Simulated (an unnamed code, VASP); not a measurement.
# MgTe: VASP beside the unnamed code

One calculation is typed for both programs; each brings its own data sets. How far apart do they land? The cell is taken from a series of runs on this material, whose earlier steps may have relaxed, scaled, displaced or heated it; both programs get it as it stands.

Calculated with the unnamed code; plane waves, with VASP 6.6.1 beside it; LDA.

### Step 1. Set-up

Symmetry: R-3m, No. 166, trigonal system. Conventional cell: a = 4.154 Å, b = 4.154 Å, c = 10.024 Å, α = 90.00°, β = 90.00°, γ = 120.00°. Mg has 6 Te at 2.92 Å nearest. Nearest to Te lie 6 Mg at 2.92 Å. Farther neighbours and most contacts between anions are not listed.

Coordinates:

```cif
data_structure
_symmetry_space_group_name_H-M 'R-3m:H'
_symmetry_Int_Tables_number 166
_cell_length_a 4.1543
_cell_length_b 4.1543
_cell_length_c 10.0240
_cell_angle_alpha 90.000
_cell_angle_beta 90.000
_cell_angle_gamma 120.000
_cell_volume 149.82
loop_
_atom_site_label
_atom_site_type_symbol
_atom_site_symmetry_multiplicity
_atom_site_Wyckoff_symbol
_atom_site_fract_x
_atom_site_fract_y
_atom_site_fract_z
_atom_site_occupancy
Mg1 Mg 3 a 0.00000 0.00000 0.00000 1
Te1 Te 3 b 0.33333 0.66667 0.16667 1
```

### Step 2. The unnamed code: single point, LDA

The unnamed code runs on its default PAW (the set named soft_2) files.

A single point takes one fixed geometry, so differences don't come from the geometry; what else differs is listed under the comparison.

input.yaml

```yaml
crystal:
  lattice:
    - [-0.0292290723, 2.9082926922, 2.9082926922]
    - [2.9082926922, -0.0292290723, 2.9082926922]
    - [2.9082926922, 2.9082926922, -0.0292290723]
  atoms:
    - { symbol: Mg, position: [0.0, 0.0, 0.0] }
    - { symbol: Te, position: [0.5, 0.5, 0.5] }
kpoints:
  mp_grid: { grid: [8, 8, 8] }
hamiltonian:
  xc: lda
scf:
  occupations: { method: gaussian, width: 0.01 }
  n_extra_bands: 6
output:
  forces: true
  stress: true
  eigenvalues: true
  eigenstates:
    kpoints:
      - [0.0, 0.5, 0.5]
      - [0.5, 0.0, 0.5]
      - [0.5, 0.5, 0.0]
      - [0.0, -0.064499168, 0.064499168]
      - [-0.064499168, 0.0, 0.064499168]
      - [-0.064499168, 0.064499168, 0.0]
      - [-0.064499168, -0.128998337, -0.064499168]
      - [-0.064499168, -0.064499168, -0.128998337]
      - [-0.128998337, -0.064499168, -0.064499168]
  write_potential: true
  volumetric_format: npy
```

Started as:

```console
dft run input.yaml --threads 2 --pin off --max-ram 5120MiB --backend cpu --events-out ev --progress --plain --runs-dir out
```

Numbers of over 12 decimals in the logs are rounded to 6 here.

The program printed:

```text
scf.n_extra_bands = 6 over 13 filled bands (N_el = 26.0): the run solves 19 bands
Engine: dft, x86_64-unknown-linux-gnu
Pseudopotentials: kind: paw
Pseudopotential: Mg, paw, valence charge 10, recommended cutoff 420 eV (normal), Mg.paw
Pseudopotential: Te, paw, valence charge 16, recommended cutoff 420 eV (normal), Te.paw
Functional definition: SPW92
  exchange = slater_x
  correlation = pw_c
Crystal: 2 atoms, lattice volume = 49.939 Å³
Basis set: ecut = 420 eV, 947 PW (Γ)
Bands: 19, of which v1, the nominal top of the filled ones, is band 13 counted from 1 (12 counted from 0)
Symmetry: 12 space group operations
Space group: R-3m (ITA 166), of the structure as read, at distance tolerance 3.7e-5 Å
k-points: 65 of 512
Non-local potential: Mg, projectors of the file, l = 0: 3, l = 1: 2, l = 2: 1
Non-local potential: Te, projectors of the file, l = 0: 2, l = 1: 2, l = 2: 2, l = 3: 2
PAW form: soft (Blöchl's): semilocal exchange-correlation on the pseudo side does not see the compensation charge
PAW frozen core: Mg, regenerated for the run's functional, and the local potential with it (the file was generated under x = pbe(κ = 0.804, μ = 0.219515), c = pbe(β = 0.066725))
PAW frozen core: Te, regenerated for the run's functional, and the local potential with it (the file was generated under x = pbe(κ = 0.804, μ = 0.219515), c = pbe(β = 0.066725))
PAW one-centre angular grid: Mg, 110 points (default); XC on 64 Gauss nodes
PAW one-centre angular grid: Te, 590 points (default); XC on 64 Gauss nodes
Initial density: superposition of atomic densities (neutral atoms: chi_scale 0, normalization atom), corrected by the library's trained network
Initial wavefunctions: pseudopotential atomic-orbital guess
Functional: x = slater, c = lda
SCF iter   1: F=—  HF=-8730.502474 eV  |F-HF|=—  |Δ(HF+E_count)|=         —  Δρ=5.46e-3  dr2=5.04e-3  ethr=1.77e-3  ⟨swp⟩=6.1  Hψ=6424  notcnv=0
preconditioner: auto → none  [insulator: Δε(μ)=0.281 eV  Ē_g=11.145 eV  σ=0.010 eV  W_gap=1.00  n_scr=14 (ndim 8)  ℏωp=14.9 eV  f_vac=0.000  D(μ)=0.00/eV (n_scr^D=0)  ε∞_Penn≈2.8]
SCF iter   2: F=—  HF=-8730.496965 eV  |F-HF|=—  |Δ(HF+E_count)|=   5.51e-3  Δρ=2.22e-3  dr2=1.04e-3  ethr=1.94e-5  ⟨swp⟩=2.0  Hψ=2885  notcnv=0  defer=106
SCF iter   3: F=—  HF=-8730.496671 eV  |F-HF|=—  |Δ(HF+E_count)|=   2.94e-4  Δρ=4.57e-4  dr2=1.45e-4  ethr=4.00e-6  ⟨swp⟩=2.0  Hψ=2258  notcnv=0  defer=106
SCF iter   4: F=—  HF=-8730.496605 eV  |F-HF|=—  |Δ(HF+E_count)|=   6.62e-5  Δρ=1.71e-4  dr2=7.36e-6  ethr=5.56e-7  ⟨swp⟩=2.0  Hψ=1947  notcnv=0  defer=106
SCF iter   5: F=—  HF=-8730.496607 eV  |F-HF|=—  |Δ(HF+E_count)|=   2.10e-6  Δρ=3.11e-5  dr2=6.29e-7  ethr=2.83e-8  ⟨swp⟩=2.6  Hψ=1947  notcnv=0  defer=106
SCF iter   6: F=-8730.496606 eV  HF=-8730.496606 eV  |F-HF|=1.10e-8  |Δ(HF+E_count)|=   2.74e-7  Δρ=3.65e-6  dr2=7.88e-9  ethr=3.85e-10  ⟨swp⟩=13.3  Hψ=9130  notcnv=0
SCF 1 converged in 6 iterations: F = -8730.496606 eV  dr2 = 7.88e-9
  greatest PAW one-centre occupation: 1.000 electrons in one spin orbital (limit 2), on the Mg atom at site 0 (counted from 0), in its partial waves of l = 0
NSCF: frozen V_eff on 9 k-points
SCF converged after 6 iterations
Free energy (F): -8730.496606 eV
Harris-Foulkes:  -8730.496606 eV  (|F-HF|=1.10e-8)
Internal energy: -8730.496606 eV  (E = F + TS)
E sigma→0 (E₀):  -8730.496606 eV
Fermi energy:    8.335880 eV
--- Per-component energies (eV) ---
  E_band       = -589.105502
  E_kinetic    = 259.828641
  E_local      = -2730.476260  (includes V_loc(G=0)·N_el)
  E_nonlocal   = -207.949152
  E_hartree    = 1323.314961
  E_xc         = -153.761407
  E_vxc        = -143.784338  (∫ρ·V_xc dr)
  E_paw        = -4782.440551  (= ΣΔE_a)
  E_vpaw       = -413.349414  (= ΣTr[D̂ρ^β])
  E_aug_tail   = -0.000204  (compensation charges beyond the density's cutoff)
  E_ewald      = -2439.841776
  E_core_change = 0.829141  (= ΣΔE_core)
  E_smearing   = -0.000000  (= −TS)
  E_closure    = -0.000000  (closes the sum)
  Σ components = -8730.496606   (vs F -8730.496606, Δ=0.00e0)
--- Forces (eV/Å), atoms counted from 1 ---
  atom   1  Mg    -0.00000000     0.00000000     0.00000000
  atom   2  Te    -0.00000000     0.00000000     0.00000000
  max |Σ_I F_I| component: 1.07e-29 eV/Å
--- Stress (GPa, compression-positive) ---
        0.008764       0.322627       0.322627
        0.322627       0.008764       0.322627
        0.322627       0.322627       0.008764
  P = ⅓ Tr σ = 0.0088 GPa (0.088 kbar)
--- Band table (eV; the first three rows and the last of 65) ---
  k-point 0: bands = [... 9 lower, -3.6877, 8.0408, 8.0408, 8.1933, 10.4204, 14.0313, 14.0313, 14.2592, ... 2 higher]
  k-point 1: bands = [... 9 lower, -3.5498, 6.7872, 7.9476, 8.0730, 11.3147, 13.9170, 14.2315, 14.3909, ... 2 higher]
  k-point 2: bands = [... 9 lower, -3.1720, 4.9559, 7.7501, 7.8516, 11.5940, 13.4826, 13.5661, 14.7554, ... 2 higher]
  k-point 64: bands = [... 9 lower, -2.4045, 3.0017, 7.4599, 7.4599, 11.1542, 12.4453, 12.4453, 14.1500, ... 2 higher]
```

The job ended after 1.7 s (2 threads of Intel Xeon Platinum 8375C at 2.90GHz (Ice Lake), shared host; peak memory 0.4 GiB).

The run ends at a pressure of 0.01 GPa.

### Step 3. VASP: single point, LDA

The same cell, functional (in two slightly different forms), mesh and smearing now go to VASP, with its own data sets.

Lines of VASP's logs that name or quote its potential files are left out.

INCAR

```
PREC = Accurate
ENCUT = 520
EDIFF = 1E-6
ISMEAR = 0
SIGMA = 0.01
LREAL = False
LASPH = True
NELM = 80
ALGO = Normal
ISIF = 2
LWAVE = False
LCHARG = False
GGA = CA
NBANDS = 11
```

POSCAR

```
MgTe
1.0
   -0.0292290723      2.9082926922      2.9082926922
    2.9082926922     -0.0292290723      2.9082926922
    2.9082926922      2.9082926922     -0.0292290723
Mg Te
1 1
Direct
    0.0000000000      0.0000000000      0.0000000000
    0.5000000000      0.5000000000      0.5000000000
```

KPOINTS

```
Automatic mesh
0
Gamma
  8 8 8
```

Potentials, in the order of the species: Mg and Te (LDA family, release 64).

Started as:

```console
mpirun -np 1 vasp_std > vasp.out
```

The program printed:

```text
[banner, memory and clock lines left out]
POSCAR found type information on POSCAR MgTe
 POSCAR found :  2 types and       2 ions
 LDA part: xc-table for (Slater(with rela. corr.)+CA(PZ))
 , standard interpolation
 POSCAR, INCAR and KPOINTS ok, starting setup
 FFT: planning ... GRIDC
 FFT: planning ... GRID_SOFT
 FFT: planning ... GRID
 WAVECAR not read
 entering main loop
N       E                     dE             d eps       ncg     rms          rms(c)
DAV:   1     0.199457224557E+02    0.19946E+02   -0.31517E+03  1430   0.565E+02
DAV:   2    -0.623478858583E+01   -0.26181E+02   -0.25169E+02  1744   0.840E+01
DAV:   3    -0.754224581518E+01   -0.13075E+01   -0.13052E+01  1830   0.200E+01
DAV:   4    -0.755502228070E+01   -0.12776E-01   -0.12776E-01  1674   0.235E+00
DAV:   5    -0.755525320382E+01   -0.23092E-03   -0.23092E-03  1706   0.306E-01    0.348E+00
DAV:   6    -0.737516062844E+01    0.18009E+00   -0.25158E-01  1550   0.177E+00    0.229E+00
DAV:   7    -0.733220420598E+01    0.42956E-01   -0.17008E-01  1616   0.149E+00    0.821E-01
DAV:   8    -0.733020719974E+01    0.19970E-02   -0.75779E-03  1556   0.443E-01    0.258E-01
DAV:   9    -0.733015047464E+01    0.56725E-04   -0.37540E-04  1679   0.108E-01    0.760E-02
DAV:  10    -0.733014540699E+01    0.50676E-05   -0.21919E-05  1601   0.237E-02    0.353E-02
DAV:  11    -0.733014446744E+01    0.93955E-06   -0.58652E-06  1642   0.990E-03
   1 F= -.73301445E+01 E0= -.73301445E+01  d E =-.583533E-58
```

From OUTCAR (step 3):

```text
 ion  position               nearest neighbor table
   1  0.000  0.000  0.000-   2 2.92   2 2.92   2 2.92   2 2.92   2 2.92   2 2.92
   2  0.500  0.500  0.500-   1 2.92   1 2.92   1 2.92   1 2.92   1 2.92   1 2.92

----------------------------------------------------------------------------------------

  volume of cell :      49.9393

  direct lattice vectors                    reciprocal lattice vectors
    -0.029229072  2.908292692  2.908292692    -0.169351851  0.171071159  0.171071159
     2.908292692 -0.029229072  2.908292692     0.171071159 -0.169351851  0.171071159
     2.908292692  2.908292692 -0.029229072     0.171071159  0.171071159 -0.169351851

 Following reciprocal coordinates:
            Coordinates               Weight
  0.000000  0.000000  0.000000      1.000000
  0.125000  0.000000 -0.000000      6.000000
  0.250000  0.000000 -0.000000      6.000000
  0.375000 -0.000000 -0.000000      6.000000
  0.500000  0.000000 -0.000000      3.000000
  0.125000  0.125000 -0.000000      6.000000
  0.250000  0.125000 -0.000000     12.000000
  0.375000  0.125000 -0.000000     12.000000
  0.500000  0.125000  0.000000     12.000000
 -0.375000  0.125000  0.000000     12.000000
 -0.250000  0.125000  0.000000     12.000000
 -0.125000  0.125000  0.000000      6.000000
  0.250000  0.250000 -0.000000      6.000000
  0.375000  0.250000 -0.000000     12.000000
  0.500000  0.250000 -0.000000     12.000000
 -0.375000  0.250000  0.000000     12.000000
 -0.250000  0.250000  0.000000      6.000000
  0.375000  0.375000 -0.000000      6.000000
  0.500000  0.375000 -0.000000     12.000000
 -0.375000  0.375000  0.000000      6.000000
  0.500000  0.500000 -0.000000      3.000000
  0.125000  0.125000  0.125000      2.000000
  0.250000  0.125000  0.125000      6.000000
  0.375000  0.125000  0.125000      6.000000
 [... further k-points ...]
   k-points           NKPTS =     65   k-points in BZ     NKDIM =     65   number of bands    NBANDS=     11
   number of dos      NEDOS =    301   number of ions     NIONS =      2
[...]
k-point     8 :       0.3750    0.1250   -0.0000
  band No.  band energies     occupation
      1      -5.8786      2.00000
      2       0.8462      2.00000
      3       3.9431      2.00000
      4       4.0910      2.00000
      5       8.3151      0.00000
      6       9.4797      0.00000
      7      10.6521      0.00000
      8      11.3547      0.00000
      9      12.7112      0.00000
     10      14.7350      0.00000
     11      15.1573      0.00000

 k-point     9 :       0.5000    0.1250    0.0000
  band No.  band energies     occupation
      1      -5.5319      2.00000
      2      -0.0044      2.00000
      3       3.5925      2.00000
      4       4.1325      2.00000
      5       8.2351      0.00000
      6       9.2958      0.00000
      7      10.0131      0.00000
      8      12.4746      0.00000
      9      13.2394      0.00000
     10      15.7761      0.00000
     11      16.3030      0.00000

 k-point    10 :      -0.3750    0.1250    0.0000
  band No.  band energies     occupation
      1      -5.6174      2.00000
      2       0.1869      2.00000
      3       3.4140      2.00000
      4       4.3750      2.00000
      5       8.5734      0.00000
      6       9.2959      0.00000
      7       9.7695      0.00000
      8      12.5700      0.00000
      9      13.7493      0.00000
     10      14.1789      0.00000
     11      15.6467      0.00000

 [... further k-points ...]

------------------------ aborting loop because EDIFF is reached ----------------------------------------

  FORCE on cell =-STRESS in cart. coord.  units (eV):
  Direction    XX          YY          ZZ          XY          YZ          ZX
  --------------------------------------------------------------------------------------
  augment   -27.16359   -27.16359   -27.16359    -0.01640    -0.01640    -0.01640
  -------------------------------------------------------------------------------------
  Total       -0.0344170     -0.0344170     -0.0344170      0.1004037      0.1004037      0.1004037
  in kB       -1.1041819     -1.1041819     -1.1041819      3.2212004      3.2212004      3.2212004
  external PRESSURE =      -1.1041819 kB  Pullay stress =       0.0000000 kB

 VOLUME and BASIS-vectors are now :
 -----------------------------------------------------------------------------
  energy-cutoff  :      520.00
  volume of cell :       49.94
      direct lattice vectors                 reciprocal lattice vectors
    -0.029229072  2.908292692  2.908292692    -0.169351851  0.171071159  0.171071159
     2.908292692 -0.029229072  2.908292692     0.171071159 -0.169351851  0.171071159
     2.908292692  2.908292692 -0.029229072     0.171071159  0.171071159 -0.169351851

 POSITION                                       TOTAL-FORCE (eV/Angst)
 -----------------------------------------------------------------------------------
      0.00000      0.00000      0.00000         0.000000     -0.000000      0.000000
      2.89368      2.89368      2.89368        -0.000000      0.000000     -0.000000
 -----------------------------------------------------------------------------------
    total drift:                               -0.000000     -0.000000      0.000000

  FREE ENERGIE OF THE ION-ELECTRON SYSTEM (eV)
  ---------------------------------------------------
  free  energy   TOTEN  =        -7.3301444674 eV

  energy  without entropy=       -7.3301444674  energy(sigma->0) =       -7.33014447

[... 14 further parts left out ...]
```

The run ends at a pressure of -0.11 GPa.

### Step 4. Comparison

Known differences besides the potentials themselves: the two LDA forms differ slightly; the data sets hold 26 valence electrons in the unnamed code (on its default PAW (the set named soft_2) files) and 8 in VASP; the cutoff is 420 eV in the unnamed code and 520 eV in VASP; VASP's log shows a relativistic correction to its local exchange, the unnamed code's none. Total energies have different zeros and are not compared.

Compared:

```
              quantity  unnamed  VASP  difference
        pressure (GPa)    0.01  -0.11       +0.12
gap on the k mesh (eV)   0.286  0.268      +0.018
```

A gap on the mesh is an upper bound, since the band edges may lie between its points.

### Step 5. What came out

```
difference in gap on the k mesh (single point, LDA) : 0.018 eV
```

The difference in gap on the k mesh is 0.018 eV (single point, LDA), within the 0.08 eV picked in this series as the mark of a large difference. The data sets hold unlike numbers of valence electrons (26 in the unnamed code and 8 in VASP), so part of the differences may come from the potentials. Such differences can come from data sets, numerical settings and the points named under the comparisons, not from the functional's error against experiment.

[Lines on the potential files, build, host, timing and source positions are cut from VASP's logs without a mark.]

[Logs are printed without paths, hosts, clocks, repeated set-up lines and the standing remarks that a program may print on its own settings, such as how far it seeks lower states.]

[Hosts, paths, dates, database ids (printed as entryN), source tags and the programs' standing remarks are cut or masked in the printed files.]

[VASP runs that did not converge can be left out without a line of their own.]
